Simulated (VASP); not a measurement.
# ZrTi (P4/mmm) in VASP: notebook

Runs on ZrTi. Level: r2SCAN. Tasks: single point.

All numbers are computed with VASP 6.6.1; they aren't measurements. Logs are shortened: lines on timing, memory, paths and dates and some standing lists are left out, and cuts for length are marked.

### Step 1. The cell of the first run

Symmetry: P4/mmm, No. 123, tetragonal system. The conventional cell has a = 3.112 Å, b = 3.112 Å, c = 4.198 Å, α = 90.00°, β = 90.00°, γ = 90.00°. Zr (site symmetry 4/mmm) has 8 Ti at 3.04 Å and 4 Zr at 3.11 Å within 4.0 Å. Ti (site symmetry 4/mmm) has 8 Zr at 3.04 Å and 4 Ti at 3.11 Å within 4.0 Å.

### Step 2. Single point, r2SCAN

POSCAR

```
ZrTi
1.0
    3.1119350000      0.0000000000      0.0000000000
    0.0000000000      3.1119350000      0.0000000000
    0.0000000000      0.0000000000      4.1977650000
Zr Ti
1 1
Direct
    0.5000000000      0.5000000000      0.5000000000
    0.0000000000      0.0000000000      0.0000000000
```

INCAR.step1

```
PREC = Accurate
ENCUT = 520
ISMEAR = -1
SIGMA = 0.1
LREAL = False
LASPH = True
NELM = 100
NBANDS = 19
GGA = PE
ALGO = Normal
EDIFF = 1E-4
LWAVE = True
LCHARG = False
```

INCAR.step2

```
PREC = Accurate
ENCUT = 520
EDIFF = 1E-7
ISMEAR = -1
SIGMA = 0.1
LREAL = False
LASPH = True
NELM = 100
ALGO = Normal
ISIF = 2
LWAVE = False
LCHARG = False
METAGGA = R2SCAN
LMIXTAU = True
NBANDS = 19
ISTART = 1
```

KPOINTS

```
regular mesh
0
Gamma
  9 9 7
```

Potentials or basis: VASP PAW PBE potentials, release 64 (Zr_sv, Ti_sv).

Run with:

```sh
> cat potpaw_PBE.64/Zr_sv/POTCAR potpaw_PBE.64/Ti_sv/POTCAR > POTCAR
> cp INCAR.step1 INCAR
> mpirun -np 1 vasp_std > vasp.out
> cp INCAR.step2 INCAR
> mpirun -np 1 vasp_std > vasp.out
```

OUTCAR:

```text
PREC = Accurate
   ENCUT = 520
   EDIFF = 1E-7
   ISMEAR = -1
   LREAL = False
   LASPH = True
   NELM = 100
   ISIF = 2
   METAGGA = R2SCAN
   ISTART = 1

 ion  position               nearest neighbor table
   1  0.500  0.500  0.500-   2 3.04   2 3.04   2 3.04   2 3.04   2 3.04   2 3.04   2 3.04   2 3.04

   2  0.000  0.000  0.000-   1 3.04   1 3.04   1 3.04   1 3.04   1 3.04   1 3.04   1 3.04   1 3.04

  LATTYP: Found a simple tetragonal cell.
 ALAT       =     3.1119350000
 C/A-ratio  =     1.3489243831

  Lattice vectors:

 A1 = (   3.1119350000,   0.0000000000,   0.0000000000)
 A2 = (   0.0000000000,   3.1119350000,   0.0000000000)
 A3 = (   0.0000000000,   0.0000000000,   4.1977650000)

Analysis of symmetry for initial positions (statically):
=====================================================================
 Subroutine PRICEL returns:
 Original cell was already a primitive cell.

 Routine SETGRP: Setting up the symmetry group for a
 simple tetragonal supercell.

 Subroutine GETGRP returns: Found 16 space group operations
 (whereof 16 operations were pure point group operations)
 out of a pool of 16 trial point group operations.

The static configuration has the point symmetry D_4h.

Analysis of symmetry for dynamics (positions and initial velocities):
=====================================================================
 Subroutine PRICEL returns:
 Original cell was already a primitive cell.

 Routine SETGRP: Setting up the symmetry group for a
 simple tetragonal supercell.

 Subroutine GETGRP returns: Found 16 space group operations
 (whereof 16 operations were pure point group operations)
 out of a pool of 16 trial point group operations.

The dynamic configuration has the point symmetry D_4h.

 Subroutine INISYM returns: Found 16 space group operations
 (whereof 16 operations are pure point group operations),
 and found     1 'primitive' translations

----------------------------------------------------------------------------------------

                                     Primitive cell

  volume of cell :      40.6517

  direct lattice vectors                    reciprocal lattice vectors
     3.111935000  0.000000000  0.000000000     0.321343473  0.000000000  0.000000000
     0.000000000  3.111935000  0.000000000     0.000000000  0.321343473  0.000000000
     0.000000000  0.000000000  4.197765000     0.000000000  0.000000000  0.238222006

  length of vectors
     3.111935000  3.111935000  4.197765000     0.321343473  0.321343473  0.238222006

  position of ions in fractional coordinates (direct lattice)
     0.500000000  0.500000000  0.500000000
     0.000000000  0.000000000  0.000000000

  ion indices of the primitive-cell ions
   primitive index   ion index
                 1           1
                 2           2

----------------------------------------------------------------------------------------

 KPOINTS: regular mesh

Automatic generation of k-mesh.
 Grid dimensions read from file:
 generate k-points for:    9    9    7

 Generating k-lattice:

  Cartesian coordinates                     Fractional coordinates (reciprocal lattice)
     0.035704830  0.000000000  0.000000000     0.111111111  0.000000000  0.000000000
     0.000000000  0.035704830  0.000000000     0.000000000  0.111111111  0.000000000
     0.000000000  0.000000000  0.034031715     0.000000000  0.000000000  0.142857143

  Length of vectors
     0.035704830  0.035704830  0.034031715

  Shift w.r.t. Gamma in fractional coordinates (k-lattice)
     0.000000000  0.000000000  0.000000000

 Subroutine IBZKPT returns following result:
 ===========================================

 Found     60 irreducible k-points:

 Following reciprocal coordinates:
            Coordinates               Weight
  0.000000  0.000000  0.000000      1.000000
  0.111111  0.000000  0.000000      4.000000
  0.222222  0.000000  0.000000      4.000000
  0.333333  0.000000  0.000000      4.000000
  0.444444  0.000000  0.000000      4.000000
  0.111111  0.111111  0.000000      4.000000
[... 16 lines left out ...]
  0.333333  0.111111  0.142857     16.000000
  0.444444  0.111111  0.142857     16.000000
 [... further k-points ...]
   k-points           NKPTS =     60   k-points in BZ     NKDIM =     60   number of bands    NBANDS=     19
   number of dos      NEDOS =    301   number of ions     NIONS =      2
   total plane-waves  NPLWV =  18432
   dimension x,y,z NGX =    24 NGY =   24 NGZ =   32
   dimension x,y,z NGXF=    48 NGYF=   48 NGZF=   64
   ions per type =               1   1
   NGX,Y,Z   is equivalent  to a cutoff of  12.82, 12.82, 12.67 a.u.
   NGXF,Y,Z  is equivalent  to a cutoff of  25.64, 25.64, 25.35 a.u.
 SYSTEM =  unknown system
   PREC   = accura    normal or accurate (medium, high low for compatibility)
   ISTART =      1    job   : 0-new  1-cont  2-samecut
   ICHARG =      0    charge: 1-file 2-atom 10-const
   ISPIN  =      1    spin polarized calculation?
   LNONCOLLINEAR =      F non collinear calculations
   LSORBIT =      F    spin-orbit coupling
   LASPH  =      T    aspherical Exc in radial PAW
   ENCUT  =  520.0 eV  38.22 Ry    6.18 a.u.   5.79  5.79  7.81*2*pi/ulx,y,z
   NELM   =    100;   NELMIN=  2; NELMDL=  0     # of ELM steps
   EDIFF  = 0.1E-06   stopping-criterion for ELM
   LREAL  =      F    real-space projection
   EDIFFG = 0.1E-05   stopping-criterion for IOM
   NSW    =      0    number of steps for IOM
   IBRION =     -1    ionic relax: 0-MD 1-quasi-New 2-CG
   NFREE  =      0    steps in history (QN), initial steepest desc. (CG)
   ISIF   =      2    stress and relaxation
   ISYM   =      2    0-nonsym 1-usesym 2-fastsym
   POTIM  = 0.5000    time-step for ionic-motion
   TEBEG  =    0.0;   TEEND  =   0.0 temperature during run
   PSTRESS=    0.0 pullay stress
   NELECT =      24.0000    total number of electrons
   NUPDOWN=      -1.0000    fix difference up-down
   EMIN   =  10.00;   EMAX   =-10.00  energy-range for DOS
   EFERMI =   0.00;   METHOD = LEGACY
   ISMEAR =    -1;   SIGMA  =   0.10  broadening in eV -4-tet -1-fermi 0-gaus
   EFERMI_NEDOS =   21; number of points for ismear=-14 and -15
   IALGO  =     38    algorithm
   IMIX   =      4    mixing-type and parameters
     AMIX     =   0.40;   BMIX     =  1.00
     AMIX_MAG =   1.60;   BMIX_MAG =  1.00
  volume/ion in A,a.u.               =      20.33       137.17
  Fermi-wavevector in a.u.,A,eV,Ry     =   1.373364  2.595281 25.662323  1.886128
  Thomas-Fermi vector in A             =   2.498887
   LORBIT       =      0    0 simple, 1 ext, 2 COOP (PROOUT), +10 PAW based schemes
   METAGGA = R2SCAN    functional components
   LHFCALC =     F    Hartree Fock is set to
   AEXX    =    0.0000 exact exchange contribution
   IVDW    =     0    specifies the selected vdW correction
   LEPSILON=     F    determine dielectric tensor
   LRPA    =     F    only Hartree local field effects (RPA)
 non-spin polarized calculation
  energy-cutoff  :      520.00
  volume of cell :       40.65
 maximum number of plane-waves:      1106
 NGX is ok and might be reduce to    24
   NGX = 11   NGY = 11   NGZ = 15

 number of electron      23.9999997 magnetization

 Free energy of the ion-electron system (eV)
  ---------------------------------------------------
  ext. energy  EPLUGINS =         0.00000000
  ---------------------------------------------------
  free energy    TOTEN  =       -35.54554602 eV

  energy without entropy =      -35.44126410  energy(sigma->0) =      -35.49340506

 E-fermi :   8.6103     XC(G=0): -12.1572

 val. band max:        8.6061064532   @ k =   0.4444   0.2222   0.0000
 cond. band min:       8.6187292366   @ k =   0.3333   0.0000   0.2857
 fundamental gap:      0.0126227833
 Fermi energy:         8.6102809748

 k-point     1 :       0.0000    0.0000    0.0000
  band No.  band energies     occupation
      1     -50.6096      2.00000
      2     -41.4548      2.00000
      3     -25.8514      2.00000
      4     -25.6997      2.00000
      5     -25.6997      2.00000
      6     -18.8040      2.00000
[... 11 lines left out ...]
     18      13.7402      0.00000
     19      13.7402      0.00000

 k-point     2 :       0.1111    0.0000    0.0000
  band No.  band energies     occupation
      1     -50.6074      2.00000
      2     -41.4465      2.00000
      3     -25.8474      2.00000
      4     -25.7229      2.00000
      5     -25.6975      2.00000
      6     -18.7974      2.00000
[... 11 lines left out ...]
     18      13.4763      0.00000
     19      13.6334      0.00000

 k-point     3 :       0.2222    0.0000    0.0000
  band No.  band energies     occupation
      1     -50.6015      2.00000
      2     -41.4254      2.00000
      3     -25.8373      2.00000
      4     -25.7809      2.00000
      5     -25.6918      2.00000
      6     -18.7855      2.00000
[... 11 lines left out ...]
     18      12.4844      0.00000
     19      13.3345      0.00000

 k-point     4 :       0.3333    0.0000    0.0000
  band No.  band energies     occupation
      1     -50.5949      2.00000
      2     -41.4013      2.00000
      3     -25.8464      2.00000
      4     -25.8258      2.00000
      5     -25.6853      2.00000
      6     -19.0297      2.00000
[... 11 lines left out ...]
     18      12.3647      0.00000
     19      12.9201      0.00000

 k-point     5 :       0.4444    0.0000    0.0000
  band No.  band energies     occupation
      1     -50.5905      2.00000
      2     -41.3855      2.00000
      3     -25.8888      2.00000
      4     -25.8182      2.00000
      5     -25.6810      2.00000
      6     -19.1845      2.00000
[... 11 lines left out ...]
     18      12.5684      0.00000
     19      12.6300      0.00000

 k-point     6 :       0.1111    0.1111    0.0000
  band No.  band energies     occupation
      1     -50.6051      2.00000
      2     -41.4382      2.00000
      3     -25.8436      2.00000
      4     -25.7208      2.00000
      5     -25.7205      2.00000
      6     -18.7904      2.00000
[... 11 lines left out ...]
     18      12.9752      0.00000
     19      13.6378      0.00000

 k-point     7 :       0.2222    0.1111    0.0000
  band No.  band energies     occupation
      1     -50.5993      2.00000
      2     -41.4171      2.00000
      3     -25.8339      2.00000
      4     -25.7788      2.00000
      5     -25.7150      2.00000
      6     -18.7759      2.00000
[... 11 lines left out ...]
     18      12.1897      0.00000
     19      13.4406      0.00000

 k-point     8 :       0.3333    0.1111    0.0000
  band No.  band energies     occupation
      1     -50.5927      2.00000
      2     -41.3930      2.00000
      3     -25.8444      2.00000
      4     -25.8228      2.00000
      5     -25.7087      2.00000
      6     -19.0175      2.00000
[... 256 lines left out ...]
 k-point    20 :       0.4444    0.0000    0.1429
  band No.  band energies     occupation
      1     -50.5905      2.00000
      2     -41.3851      2.00000
      3     -25.8911      2.00000
      4     -25.8217      2.00000
      5     -25.6809      2.00000
      6     -19.1786      2.00000
[... 11 lines left out ...]
     18      12.5562      0.00000
     19      12.8521      0.00000

 k-point    21 :       0.1111    0.1111    0.1429
  band No.  band energies     occupation
      1     -50.6049      2.00000
      2     -41.4383      2.00000
      3     -25.8430      2.00000
      4     -25.7207      2.00000
      5     -25.7203      2.00000
      6     -18.8021      2.00000
[... 11 lines left out ...]
     18      12.9535      0.00000
     19      13.2162      0.00000

 k-point    22 :       0.2222    0.1111    0.1429
  band No.  band energies     occupation
      1     -50.5992      2.00000
      2     -41.4170      2.00000
      3     -25.8347      2.00000
      4     -25.7793      2.00000
      5     -25.7149      2.00000
      6     -18.7859      2.00000
[... 11 lines left out ...]
     18      12.2229      0.00000
     19      13.2157      0.00000

 k-point    23 :       0.3333    0.1111    0.1429
  band No.  band energies     occupation
      1     -50.5926      2.00000
      2     -41.3928      2.00000
      3     -25.8462      2.00000
      4     -25.8246      2.00000
      5     -25.7085      2.00000
      6     -19.0139      2.00000
[... 11 lines left out ...]
     18      12.2836      0.00000
     19      13.1340      0.00000

 k-point    24 :       0.4444    0.1111    0.1429
  band No.  band energies     occupation
      1     -50.5883      2.00000
      2     -41.3768      2.00000
      3     -25.8888      2.00000
      4     -25.8188      2.00000
      5     -25.7043      2.00000
      6     -19.1658      2.00000
[... 11 lines left out ...]
     18      12.6134      0.00000
     19      13.0423      0.00000

 [... further k-points ...]
[... 5 lines left out ...]
  --------------------------------------------------------------------------------------
  -------------------------------------------------------------------------------------
  Total        0.0930266      0.0930266      0.1032775      0.0000000      0.0000000      0.0000000
  in kB        3.6663880      3.6663880      4.0704017      0.0000000      0.0000000      0.0000000
  external PRESSURE =       3.8010592 kB  Pullay stress =       0.0000000 kB

 VOLUME and BASIS-vectors are now :
 -----------------------------------------------------------------------------
  energy-cutoff  :      520.00
  volume of cell :       40.65
      direct lattice vectors                 reciprocal lattice vectors
     3.111935000  0.000000000  0.000000000     0.321343473  0.000000000  0.000000000
     0.000000000  3.111935000  0.000000000     0.000000000  0.321343473  0.000000000
     0.000000000  0.000000000  4.197765000     0.000000000  0.000000000  0.238222006

 POSITION                                       TOTAL-FORCE (eV/Angst)
 -----------------------------------------------------------------------------------
      1.55597      1.55597      2.09888         0.000000      0.000000      0.000000
      0.00000      0.00000      0.00000         0.000000      0.000000      0.000000
 -----------------------------------------------------------------------------------
    total drift:                                0.000000      0.000000     -0.000000

  FREE ENERGIE OF THE ION-ELECTRON SYSTEM (eV)
  ---------------------------------------------------
  free  energy   TOTEN  =       -35.5455460225 eV

  energy  without entropy=      -35.4412641044  energy(sigma->0) =      -35.49340506
```

It took 56 s on 1 thread of Intel Xeon 6975P-C (Granite Rapids), shared host; peak memory 0.18 GiB.

What came out:

```yaml
Free_energy: -35.5455 eV
Pressure: 0.4 GPa
Band_gap_on_the_k_mesh: zero (band 12 reaches 9.55 eV, above the bottom of band 13 at 8.22 eV)
```

Caveat: the PAW data sets were made with another functional, which shifts forces and pressure a little.

(Continued in part 2 of 3.)
